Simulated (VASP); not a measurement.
# ZrRe2 with r2SCAN + rVV10: from relaxation to properties, part 2 of 9

Aim: relax ZrRe2 with r2SCAN + rVV10, compute its properties on that cell and hold them against experiment. The start is a cell from a database of measured crystal structures.

VASP 6.6.1; r2SCAN with rVV10; plane waves and PAW (Zr_sv, Re).

So far: The starting structure; Relaxing cell and atoms (r2SCAN + rVV10).

## 2. Relaxing cell and atoms (r2SCAN + rVV10) (continued)

OUTCAR, selected parts (step 2):

```text
ion  position               nearest neighbor table
   1  0.333  0.667  0.058-   6 3.05   8 3.05  10 3.05  11 3.08  11 3.08  11 3.08   7 3.11   5 3.11
                             9 3.11   9 3.11   7 3.11   5 3.11   4 3.20   4 3.20   4 3.20   3 3.30
   2  0.667  0.333  0.558-   9 3.05   5 3.05   7 3.05  12 3.08  12 3.08  12 3.08  10 3.11   8 3.11
                             6 3.11   6 3.11  10 3.11   8 3.11   3 3.20   3 3.20   3 3.20   4 3.30
   3  0.333  0.667  0.442-   6 3.05   8 3.05  10 3.05  12 3.08  12 3.08  12 3.08   7 3.11   5 3.11
                             9 3.11   9 3.11   7 3.11   5 3.11   2 3.20   2 3.20   2 3.20   1 3.30
   4  0.667  0.333  0.942-   9 3.05   5 3.05   7 3.05  11 3.08  11 3.08  11 3.08  10 3.11   8 3.11
                             6 3.11   6 3.11  10 3.11   8 3.11   1 3.20   1 3.20   1 3.20   2 3.30
   5  0.833  0.666  0.250-   7 2.63   9 2.63  11 2.63  12 2.63   7 2.64   9 2.64   2 3.05   4 3.05
                             3 3.11   1 3.11   3 3.11   1 3.11
   6  0.167  0.833  0.750-   8 2.63  10 2.63  11 2.63  12 2.63   8 2.64  10 2.64   3 3.05   1 3.05
                             2 3.11   4 3.11   4 3.11   2 3.11
   7  0.334  0.167  0.250-   5 2.63   9 2.63  11 2.63  12 2.63   5 2.64   9 2.64   2 3.05   4 3.05
                             1 3.11   3 3.11   3 3.11   1 3.11
   8  0.167  0.334  0.750-   6 2.63  10 2.63  11 2.63  12 2.63   6 2.64  10 2.64   1 3.05   3 3.05
                             4 3.11   2 3.11   2 3.11   4 3.11
   9  0.833  0.167  0.250-   5 2.63   7 2.63  11 2.63  12 2.63   5 2.64   7 2.64   4 3.05   2 3.05
                             3 3.11   1 3.11   1 3.11   3 3.11
  10  0.666  0.833  0.750-   8 2.63   6 2.63  11 2.63  12 2.63   8 2.64   6 2.64   1 3.05   3 3.05
                             2 3.11   4 3.11   2 3.11   4 3.11
  11  0.000  0.000  0.000-   5 2.63   8 2.63   7 2.63   6 2.63   9 2.63  10 2.63   1 3.08   4 3.08
                             1 3.08   4 3.08   4 3.08   1 3.08
  12  0.000  0.000  0.500-   5 2.63   8 2.63   7 2.63   6 2.63   9 2.63  10 2.63   2 3.08   3 3.08
                             3 3.08   2 3.08   2 3.08   3 3.08

  LATTYP: Found a hexagonal cell.
 ALAT       =     5.2610000000
 C/A-ratio  =     1.6333396693

 Subroutine GETGRP returns: Found 24 space group operations
 (whereof 12 operations were pure point group operations)

The static configuration has the point symmetry D_3d.
 The point group associated with its full space group is D_6h.

 Found     14 irreducible k-points:

   k-points           NKPTS =     14   k-points in BZ     NKDIM =     14   number of bands    NBANDS=     64

   dimension x,y,z NGX =    36 NGY =   36 NGZ =   56
   dimension x,y,z NGXF=    72 NGYF=   72 NGZF=  112

   ENCUT  =  400.0 eV  29.40 Ry    5.42 a.u.   8.58  8.58 14.01*2*pi/ulx,y,z

   NELECT =     104.0000    total number of electrons

 k-points in reciprocal lattice and weights: Automatic mesh
   0.00000000  0.00000000  0.00000000       0.009
   0.16666667 -0.00000000  0.00000000       0.056
   0.33333333  0.00000000  0.00000000       0.056
   0.50000000  0.00000000  0.00000000       0.028
   0.16666667  0.16666667  0.00000000       0.056
   0.33333333  0.16666667  0.00000000       0.111
   0.33333333  0.33333333  0.00000000       0.019
   0.00000000  0.00000000  0.33333333       0.019
   0.16666667 -0.00000000  0.33333333       0.111
[...]
0.33333333  0.16666667  0.33333333       0.222
   0.33333333  0.33333333  0.33333333       0.037

 average (electrostatic) potential at core
       1 -80.3594       2 -80.3594       3 -80.3594       4 -80.3594       5 -44.1892
       6 -44.1892       7 -44.1892       8 -44.1892       9 -44.1892      10 -44.1892
      11 -44.1089      12 -44.1089

 E-fermi :   8.6358

 k-point     1 :       0.0000    0.0000    0.0000
  band No.  band energies     occupation
    ...
     44       7.5511      2.00000
     45       7.9060      2.00000
     46       7.9060      2.00000
     47       8.4913      1.93520
     48       8.4977      1.91327
     49       8.7291      0.29807
     50       8.7291      0.29807
     51       8.9129     -0.06460
     52       8.9375     -0.05454
     53       8.9375     -0.05454
    ...

 k-point     2 :       0.1667   -0.0000    0.0000
  band No.  band energies     occupation
    ...
     47       7.8860      2.00000
     48       8.0841      2.00068
     49       8.4381      2.04787
     50       8.5438      1.69499
     51       8.6615      0.78451
     52       8.8906     -0.07022
     53       8.9276     -0.05887
     54       8.9875     -0.03216
     55       9.0814     -0.00715
     56       9.2765     -0.00006
    ...

 k-point     3 :       0.3333    0.0000    0.0000
  band No.  band energies     occupation
    ...
     47       7.2414      2.00000
     48       7.2613      2.00000
     49       7.4510      2.00000
     50       7.7752      2.00000
     51       8.3904      2.07091
     52       8.7203      0.35107
     53       8.9528     -0.04752
     54       9.1850     -0.00072
     55       9.2909     -0.00004
     56       9.3352     -0.00001
    ...

  Total        0.0055008      0.0055008      0.0814963      0.0000000     -0.0000000      0.0000000
  in kB        0.0425682      0.0425682      0.6306659      0.0000000     -0.0000000      0.0000000
  external PRESSURE =       0.2386008 kB  Pullay stress =       0.0000000 kB

  energy-cutoff  :      400.00
  volume of cell :      207.04
      direct lattice vectors                 reciprocal lattice vectors
     5.263967227 -0.000000000 -0.000000000     0.189970788  0.109679685  0.000000000
    -2.631983614  4.558729344 -0.000000000     0.000000000  0.219359371  0.000000000
    -0.000000000 -0.000000000  8.627638432     0.000000000  0.000000000  0.115906573

 POSITION                                       TOTAL-FORCE (eV/Angst)
 -----------------------------------------------------------------------------------
     -0.00000      3.03915      0.53025         0.000000     -0.000000      0.006784
      2.63198      1.51958      4.84407         0.000000     -0.000000      0.006784
     -0.00000      3.03915      3.78357         0.000000     -0.000000     -0.006784
      2.63198      1.51958      8.09739         0.000000     -0.000000     -0.006784
      2.63198      2.99379      2.15691         0.000000      0.006248     -0.000000
     -1.27670      3.77626      6.47073        -0.005411      0.003124     -0.000000
      1.35528      0.78247      2.15691        -0.005411     -0.003124      0.000000
     -0.00000      1.56494      6.47073         0.000000     -0.006248      0.000000
      3.90869      0.78247      2.15691         0.005411     -0.003124      0.000000
      1.27670      3.77626      6.47073         0.005411      0.003124     -0.000000
      0.00000     -0.00000      0.00000         0.000000     -0.000000     -0.000000
     -0.00000     -0.00000      4.31382         0.000000     -0.000000     -0.000000
 -----------------------------------------------------------------------------------
    total drift:                               -0.000000     -0.000000      0.000000

  FREE ENERGIE OF THE ION-ELECTRON SYSTEM (eV)
  ---------------------------------------------------
  free  energy   TOTEN  =      -513.9738585343 eV

  energy  without entropy=     -513.9774839733  energy(sigma->0) =     -513.97506701

 reached required accuracy - stopping structural energy minimisation

 total charge
# of ion       s       p       d       tot
------------------------------------------
    1        2.188   6.017   1.478   9.684
    2        2.188   6.017   1.478   9.684
    3        2.188   6.017   1.478   9.684
    4        2.188   6.017   1.478   9.684
    5        0.662   0.668   4.814   6.144
    6        0.662   0.668   4.814   6.144
    7        0.662   0.668   4.814   6.144
    8        0.662   0.668   4.814   6.144
    9        0.662   0.668   4.814   6.144
   10        0.662   0.668   4.814   6.144
   11        0.639   0.677   4.778   6.095
   12        0.639   0.677   4.778   6.095
--------------------------------------------------
tot         14.005  29.432  44.352  87.788

[... 3 further parts left out ...]
```

The k-mesh is coarse for a metal. The PAW data sets were made with PBE, which is usual practice but a small mismatch for other functionals. The data set Re keeps the semicore shell frozen, which is cheaper and a little less accurate. The run keeps the 24 symmetry operations of its start, so it cannot find a distortion of lower symmetry.

Relaxation path:

```tsv
step	energy less that of the first step (eV)	largest force (eV/Å)	pressure (GPa)	volume (Å³)
1	0.0000	1.4617	1.89	205.97
2	0.0023	1.0403	-5.81	212.04
3	-0.1763	0.2041	-2.51	208.95
4	-0.0868	0.6925	6.23	202.75
5	-0.1971	0.1837	0.01	207.02
6	-0.2019	0.1256	0.16	206.91
7	-0.2042	0.1280	0.48	206.68
8	-0.2047	0.0949	0.38	206.75
9	-0.2052	0.0113	-0.67	207.55
10	-0.2059	0.0478	-0.23	207.20
11	-0.2062	0.0385	0.13	206.95
12	-0.2064	0.0068	0.02	207.04
```

```tsv
conventional cell, symmetrised	before	after	change
a (Å)	5.261	5.264	+0.1 %
b (Å)	5.261	5.264	+0.1 %
c (Å)	8.593	8.628	+0.4 %
volume (Å³/atom)	17.16	17.25	+0.5 %
```

The atoms that moved most (Å, as changes of fractional coordinates times the final cell):

```tsv
atom	dx	dy	dz	length
Re10	-0.037	-0.021	0.000	0.042
Re7	0.037	0.021	0.000	0.042
Re6	0.037	-0.021	0.000	0.042
Re9	-0.037	0.021	0.000	0.042
Re5	0.000	-0.042	0.000	0.042
Re8	0.000	0.042	0.000	0.042
Zr2	0.000	0.000	0.030	0.030
Zr3	0.000	0.000	-0.030	0.030
```

The relaxed structure:

```xyz
12
Lattice="5.2640 0.0000 0.0000 -2.6320 4.5587 0.0000 0.0000 0.0000 8.6276" Properties=species:S:1:pos:R:3 pbc="T T T"
Zr    0.0000    3.0392    0.5303
Zr    2.6320    1.5196    4.8441
Zr    0.0000    3.0392    3.7836
Zr    2.6320    1.5196    8.0974
Re    2.6320    2.9938    2.1569
Re   -1.2767    3.7763    6.4707
Re    1.3553    0.7825    2.1569
Re    0.0000    1.5649    6.4707
Re    3.9087    0.7825    2.1569
Re    1.2767    3.7763    6.4707
Re    0.0000    0.0000    0.0000
Re    0.0000    0.0000    4.3138
```

This step gave:

```yaml
electrons: 104
bands: 64
irreducible_k_points: 14
symmetry_operations: 24
free_energy_toten: -513.9739 eV
energy_at_zero_smearing: -513.9751 eV
fermi_energy: 8.636 eV
pressure: 0.02386 GPa
metallic: yes
scf_cycles_over_all_ionic_steps: 122
```

It ends with a largest force of 0.007 eV/Å and a pressure of 0.02 GPa. The volume lies +0.5 % from that of the database's start.

Wall times in the study that this comes from, which may hold more runs than are used here (VASP, r2SCAN+rVV10, ZrRe2, 12 atoms, cutoff 400 eV), all on 8 MPI ranks of AMD EPYC 9R14 (Zen 4), shared host:

| run | k-mesh | wall time |
| --- | --- | --- |
| cell relaxation | 6×6×3 | 24 min |
| SCF | 6×6×3 | 97 s |
| SCF and bands | 6×6×3 | 13 min |
| SCF and DOS | 9×9×5 | 6 min |
| finite displacements | 7×7×4 | 82 min |
| SCF and field gradients | 6×6×3 | 4 min |
| SCF and optical response | 9×9×5 | 8.9 min |

(Continued in part 3 of 9.)

[Lines on the potential files, build, host, timing and source positions are cut from VASP's logs without a mark.]

[Logs are printed without paths, hosts, clocks, repeated set-up lines and the standing remarks that a program may print on its own settings, such as how far it seeks lower states.]

[Hosts, paths, dates, database ids (printed as entryN), source tags and the programs' standing remarks are cut or masked in the printed files.]

[A measured line is paired with the nearest computed mode of its activity, which favours agreement.]

[In band tables of VASP the shares of atoms and orbitals are scaled to a sum of 1 inside the atoms' spheres.]
